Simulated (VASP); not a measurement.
# Ir3Rh in VASP: further runs

The runs below take Ir3Rh through single point, with PBEsol.

All numbers are computed with VASP 6.6.1; they aren't measurements. Logs are shortened: lines on timing, memory, paths and dates and some standing lists are left out, and cuts for length are marked.

**1. The cell of the first run**

It takes space group Pm-3m (No. 221, cubic). The conventional cell has a = 3.891 Å, b = 3.891 Å, c = 3.891 Å, α = 90.00°, β = 90.00°, γ = 90.00°. Within 3.6 Å of Ir (site symmetry 4/mmm) lie 8 Ir at 2.75 Å and 4 Rh at 2.75 Å. Rh (site symmetry m-3m) has 12 Ir at 2.75 Å within 3.6 Å.

**2. Single point, PBEsol (volume scaled by 1.04)**

The input, INCAR:

```
SYSTEM = Ir3Rh
PREC = Accurate
ENCUT = 520
EDIFF = 1E-6
ISMEAR = -1
SIGMA = 0.05
LREAL = .False.
LASPH = .True.
NELM = 100
ALGO = Normal
ISIF = 2
LWAVE = .False.
LCHARG = .True.
GGA = PS
LELF = .True.
LVHAR = .True.
NBANDS = 29
```

The input, KPOINTS:

```
regular mesh
0
Gamma
  7 7 7
  0 0 0
```

The input, POSCAR:

```
Ir3Rh
1.0
    3.8908723803      0.0000000000      0.0000000000
    0.0000000000      3.8908723803      0.0000000000
    0.0000000000      0.0000000000      3.8908723803
Ir Rh
3 1
Direct
    0.5000000000      0.5000000000      0.0000000000
    0.0000000000      0.5000000000      0.5000000000
    0.5000000000      0.0000000000      0.5000000000
    0.0000000000      0.0000000000      0.0000000000
```

Potentials or basis: VASP PAW PBE potentials, release 64 (Ir, Rh_pv).

Started as:

```
> cat potpaw_PBE.64/Ir/POTCAR potpaw_PBE.64/Rh_pv/POTCAR > POTCAR
> mpirun -np 1 vasp_std > vasp.out
```

OUTCAR:

```text
SYSTEM = Ir3Rh
   PREC = Accurate
   ENCUT = 520
   EDIFF = 1E-6
   ISMEAR = -1
   LREAL = .False.
   LASPH = .True.
   NELM = 100
   ISIF = 2
   GGA = PS

 ion  position               nearest neighbor table
   1  0.500  0.500  0.000-   2 2.75   3 2.75   4 2.75   2 2.75   3 2.75   3 2.75   4 2.75   3 2.75
                             2 2.75   4 2.75   2 2.75   4 2.75
   2  0.000  0.500  0.500-   1 2.75   3 2.75   4 2.75   1 2.75   4 2.75   3 2.75   4 2.75   4 2.75
                             1 2.75   3 2.75   1 2.75   3 2.75
   3  0.500  0.000  0.500-   1 2.75   2 2.75   4 2.75   1 2.75   4 2.75   1 2.75   2 2.75   1 2.75
                             2 2.75   4 2.75   4 2.75   2 2.75
   4  0.000  0.000  0.000-   1 2.75   2 2.75   3 2.75   2 2.75   3 2.75   1 2.75   2 2.75   2 2.75
                             1 2.75   3 2.75   3 2.75   1 2.75

  LATTYP: Found a simple cubic cell.
 ALAT       =     3.8908723803

  Lattice vectors:

 A1 = (   3.8908723803,   0.0000000000,   0.0000000000)
 A2 = (   0.0000000000,   3.8908723803,   0.0000000000)
 A3 = (   0.0000000000,   0.0000000000,   3.8908723803)

Analysis of symmetry for initial positions (statically):
=====================================================================
 Subroutine PRICEL returns:
 Original cell was already a primitive cell.

 Routine SETGRP: Setting up the symmetry group for a
 simple cubic supercell.

 Subroutine GETGRP returns: Found 48 space group operations
 (whereof 48 operations were pure point group operations)
 out of a pool of 48 trial point group operations.

The static configuration has the point symmetry O_h .

Analysis of symmetry for dynamics (positions and initial velocities):
=====================================================================
 Subroutine PRICEL returns:
 Original cell was already a primitive cell.

 Routine SETGRP: Setting up the symmetry group for a
 simple cubic supercell.

 Subroutine GETGRP returns: Found 48 space group operations
 (whereof 48 operations were pure point group operations)
 out of a pool of 48 trial point group operations.

The dynamic configuration has the point symmetry O_h .

 Subroutine INISYM returns: Found 48 space group operations
 (whereof 48 operations are pure point group operations),
 and found     1 'primitive' translations

----------------------------------------------------------------------------------------

                                     Primitive cell

  volume of cell :      58.9035

  direct lattice vectors                    reciprocal lattice vectors
     3.890872380  0.000000000  0.000000000     0.257011771  0.000000000  0.000000000
     0.000000000  3.890872380  0.000000000     0.000000000  0.257011771  0.000000000
     0.000000000  0.000000000  3.890872380     0.000000000  0.000000000  0.257011771

  length of vectors
     3.890872380  3.890872380  3.890872380     0.257011771  0.257011771  0.257011771

  position of ions in fractional coordinates (direct lattice)
     0.500000000  0.500000000  0.000000000
     0.000000000  0.500000000  0.500000000
     0.500000000  0.000000000  0.500000000
     0.000000000  0.000000000  0.000000000

  ion indices of the primitive-cell ions
   primitive index   ion index
                 1           1
                 2           2
                 3           3
                 4           4

----------------------------------------------------------------------------------------

 KPOINTS: regular mesh

Automatic generation of k-mesh.
 Grid dimensions read from file:
 generate k-points for:    7    7    7

 Generating k-lattice:

  Cartesian coordinates                     Fractional coordinates (reciprocal lattice)
     0.036715967  0.000000000  0.000000000     0.142857143  0.000000000  0.000000000
     0.000000000  0.036715967  0.000000000     0.000000000  0.142857143  0.000000000
     0.000000000  0.000000000  0.036715967     0.000000000  0.000000000  0.142857143

  Length of vectors
     0.036715967  0.036715967  0.036715967

  Shift w.r.t. Gamma in fractional coordinates (k-lattice)
     0.000000000  0.000000000  0.000000000

 Subroutine IBZKPT returns following result:
 ===========================================

 Found     20 irreducible k-points:

 Following reciprocal coordinates:
            Coordinates               Weight
  0.000000  0.000000  0.000000      1.000000
  0.142857  0.000000  0.000000      6.000000
  0.285714  0.000000  0.000000      6.000000
  0.428571  0.000000  0.000000      6.000000
  0.142857  0.142857  0.000000     12.000000
  0.285714  0.142857  0.000000     24.000000
[... 12 lines left out ...]
  0.428571  0.428571  0.285714     24.000000
  0.428571  0.428571  0.428571      8.000000
   k-points           NKPTS =     20   k-points in BZ     NKDIM =     20   number of bands    NBANDS=     29
   number of dos      NEDOS =    301   number of ions     NIONS =      4
   total plane-waves  NPLWV =  27000
   dimension x,y,z NGX =    30 NGY =   30 NGZ =   30
   dimension x,y,z NGXF=    60 NGYF=   60 NGZF=   60
   ions per type =               3   1
   NGX,Y,Z   is equivalent  to a cutoff of  12.82, 12.82, 12.82 a.u.
   NGXF,Y,Z  is equivalent  to a cutoff of  25.64, 25.64, 25.64 a.u.
 SYSTEM =  Ir3Rh
   PREC   = accura    normal or accurate (medium, high low for compatibility)
   ISTART =      0    job   : 0-new  1-cont  2-samecut
   ICHARG =      2    charge: 1-file 2-atom 10-const
   ISPIN  =      1    spin polarized calculation?
   LNONCOLLINEAR =      F non collinear calculations
   LSORBIT =      F    spin-orbit coupling
   LASPH  =      T    aspherical Exc in radial PAW
   ENCUT  =  520.0 eV  38.22 Ry    6.18 a.u.   7.23  7.23  7.23*2*pi/ulx,y,z
   NELM   =    100;   NELMIN=  2; NELMDL= -5     # of ELM steps
   EDIFF  = 0.1E-05   stopping-criterion for ELM
   LREAL  =      F    real-space projection
   EDIFFG = 0.1E-04   stopping-criterion for IOM
   NSW    =      0    number of steps for IOM
   IBRION =     -1    ionic relax: 0-MD 1-quasi-New 2-CG
   NFREE  =      0    steps in history (QN), initial steepest desc. (CG)
   ISIF   =      2    stress and relaxation
   ISYM   =      2    0-nonsym 1-usesym 2-fastsym
   POTIM  = 0.5000    time-step for ionic-motion
   TEBEG  =    0.0;   TEEND  =   0.0 temperature during run
   PSTRESS=    0.0 pullay stress
   NELECT =      42.0000    total number of electrons
   NUPDOWN=      -1.0000    fix difference up-down
   EMIN   =  10.00;   EMAX   =-10.00  energy-range for DOS
   EFERMI =   0.00;   METHOD = LEGACY
   ISMEAR =    -1;   SIGMA  =   0.05  broadening in eV -4-tet -1-fermi 0-gaus
   EFERMI_NEDOS =   21; number of points for ismear=-14 and -15
   IALGO  =     38    algorithm
   IMIX   =      4    mixing-type and parameters
     AMIX     =   0.40;   BMIX     =  1.00
     AMIX_MAG =   1.60;   BMIX_MAG =  1.00
  volume/ion in A,a.u.               =      14.73        99.38
  Fermi-wavevector in a.u.,A,eV,Ry     =   1.462551  2.763820 29.103606  2.139055
  Thomas-Fermi vector in A             =   2.578751
   LORBIT       =      0    0 simple, 1 ext, 2 COOP (PROOUT), +10 PAW based schemes
   GGA     = PS    functional components
   LHFCALC =     F    Hartree Fock is set to
   AEXX    =    0.0000 exact exchange contribution
   IVDW    =     0    specifies the selected vdW correction
   LEPSILON=     F    determine dielectric tensor
   LRPA    =     F    only Hartree local field effects (RPA)
 non-spin polarized calculation
  energy-cutoff  :      520.00
  volume of cell :       58.90
 maximum number of plane-waves:      1596
 NGX is ok and might be reduce to    30
   NGX = 15   NGY = 15   NGZ = 15

 number of electron      42.0000002 magnetization

 Free energy of the ion-electron system (eV)
  ---------------------------------------------------
  ext. energy  EPLUGINS =         0.00000000
  ---------------------------------------------------
  free energy    TOTEN  =       -37.45900049 eV

  energy without entropy =      -37.41222259  energy(sigma->0) =      -37.43561154

 E-fermi :   9.7074     XC(G=0): -13.8518

 val. band max:        9.6857169572   @ k =   0.2857   0.0000   0.0000
 cond. band min:       9.7160153207   @ k =   0.2857   0.1429   0.0000
 fundamental gap:      0.0302983635
 Fermi energy:         9.7073592555

 k-point     1 :       0.0000    0.0000    0.0000
  band No.  band energies     occupation
      1     -37.0861      2.00000
      2     -37.0861      2.00000
      3     -37.0861      2.00000
      4      -0.2505      2.00000
      5       2.6732      2.00000
      6       2.8266      2.00000
[... 21 lines left out ...]
     28      19.5372      0.00000
     29      19.5372      0.00000

 k-point     2 :       0.1429    0.0000    0.0000
  band No.  band energies     occupation
      1     -37.0878      2.00000
      2     -37.0864      2.00000
      3     -37.0864      2.00000
      4       0.0298      2.00000
      5       2.8494      2.00000
      6       2.9699      2.00000
[... 21 lines left out ...]
     28      19.0095      0.00000
     29      19.7003      0.00000

 k-point     3 :       0.2857    0.0000    0.0000
  band No.  band energies     occupation
      1     -37.0915      2.00000
      2     -37.0872      2.00000
      3     -37.0872      2.00000
      4       0.8209      2.00000
      5       3.1432      2.00000
      6       3.4471      2.00000
[... 21 lines left out ...]
     28      18.2684      0.00000
     29      19.0973      0.00000

 k-point     4 :       0.4286    0.0000    0.0000
  band No.  band energies     occupation
      1     -37.0945      2.00000
      2     -37.0878      2.00000
      3     -37.0878      2.00000
      4       1.8819      2.00000
      5       3.0930      2.00000
      6       3.9962      2.00000
[... 469 lines left out ...]
     28      16.2259      0.00000
     29      17.0252      0.00000

 k-point    19 :       0.4286    0.4286    0.2857
  band No.  band energies     occupation
      1     -37.0912      2.00000
      2     -37.0905      2.00000
      3     -37.0894      2.00000
      4       2.6680      2.00000
      5       2.9779      2.00000
      6       3.1045      2.00000
[... 21 lines left out ...]
     28      16.6641      0.00000
     29      17.4936      0.00000

 k-point    20 :       0.4286    0.4286    0.4286
  band No.  band energies     occupation
      1     -37.0902      2.00000
      2     -37.0896      2.00000
      3     -37.0896      2.00000
      4       2.4955      2.00000
      5       2.6521      2.00000
      6       2.6521      2.00000
[... 21 lines left out ...]
     28      16.4682      0.00000
     29      16.4682      0.00000

------------------------ aborting loop because EDIFF is reached ----------------------------------------

  FORCE on cell =-STRESS in cart. coord.  units (eV):
  Direction    XX          YY          ZZ          XY          YZ          ZX
  --------------------------------------------------------------------------------------
  -------------------------------------------------------------------------------------
  Total       -6.4510313     -6.4510313     -6.4510313      0.0000000      0.0000000     -0.0000000
  in kB     -175.4683434   -175.4683434   -175.4683434      0.0000000      0.0000000     -0.0000000
  external PRESSURE =    -175.4683434 kB  Pullay stress =       0.0000000 kB

 VOLUME and BASIS-vectors are now :
 -----------------------------------------------------------------------------
  energy-cutoff  :      520.00
  volume of cell :       58.90
      direct lattice vectors                 reciprocal lattice vectors
     3.890872380  0.000000000  0.000000000     0.257011771  0.000000000  0.000000000
     0.000000000  3.890872380  0.000000000     0.000000000  0.257011771  0.000000000
     0.000000000  0.000000000  3.890872380     0.000000000  0.000000000  0.257011771

 POSITION                                       TOTAL-FORCE (eV/Angst)
 -----------------------------------------------------------------------------------
      1.94544      1.94544      0.00000         0.000000      0.000000      0.000000
      0.00000      1.94544      1.94544         0.000000      0.000000      0.000000
      1.94544      0.00000      1.94544         0.000000      0.000000      0.000000
      0.00000      0.00000      0.00000         0.000000      0.000000      0.000000
 -----------------------------------------------------------------------------------
    total drift:                                0.000000      0.000000     -0.000000

  FREE ENERGIE OF THE ION-ELECTRON SYSTEM (eV)
  ---------------------------------------------------
  free  energy   TOTEN  =       -37.4590004873 eV

  energy  without entropy=      -37.4122225874  energy(sigma->0) =      -37.43561154
```

It took 15 s on 1 thread of Intel Xeon 6975P-C (Granite Rapids), shared host; peak memory 0.18 GiB.

Results:

| Quantity | Value |
| --- | --- |
| Free energy | -37.4590 eV |
| Pressure | -17.5 GPa |
| Band gap on the k mesh | zero (band 21 reaches 10.77 eV, above the bottom of band 22 at 8.87 eV) |

Caveat: the PAW data sets were made with another functional, which shifts forces and pressure a little; spin-orbit coupling is left out, which moves the levels of the heavy elements.

**3. Single point, PBEsol (volume scaled by 1.06)**

The input, INCAR:

```
SYSTEM = Ir3Rh
ALGO = Normal
EDIFF = 1E-7
ENCUT = 520
GGA = PS
ISIF = 2
ISMEAR = -1
LASPH = .True.
LCHARG = .False.
LREAL = .False.
LWAVE = .False.
NBANDS = 29
NELM = 80
PREC = Accurate
SIGMA = 0.05
```

The input, KPOINTS:

```
k-points
0
Gamma
  7 7 7
  0 0 0
```

The input, POSCAR:

```
Ir3Rh
1.0
    3.9156556751      0.0000000000      0.0000000000
    0.0000000000      3.9156556751      0.0000000000
    0.0000000000      0.0000000000      3.9156556751
Ir Rh
3 1
Direct
    0.5000000000      0.5000000000      0.0000000000
    0.0000000000      0.5000000000      0.5000000000
    0.5000000000      0.0000000000      0.5000000000
    0.0000000000      0.0000000000      0.0000000000
```

Potentials or basis: VASP PAW PBE potentials, release 64 (Ir, Rh_pv).

Started as:

```
> cat potpaw_PBE.64/Ir/POTCAR potpaw_PBE.64/Rh_pv/POTCAR > POTCAR
> mpirun -np 1 vasp_std > vasp.out
```

It took 15 s on 1 thread of Intel Xeon 6975P-C (Granite Rapids), shared host; peak memory 0.18 GiB.

Results (log left out):

| Item | Value |
| --- | --- |
| Free energy | -37.3177 eV |
| Pressure | -22.5 GPa |
| Band gap on the k mesh | zero (band 21 reaches 10.42 eV, above the bottom of band 22 at 8.57 eV) |

Levels at points of the mesh, in eV from the Fermi level:
```csv
k point,band 19,band 20,band 21,band 22,band 23,band 24
"(0.00, 0.00, 0.00)",1.00,1.00,1.02,1.53,1.53,1.53
```

Caveat: the PAW data sets were made with another functional, which shifts forces and pressure a little; spin-orbit coupling is left out, which moves the levels of the heavy elements.

[end of part 1 of 2]
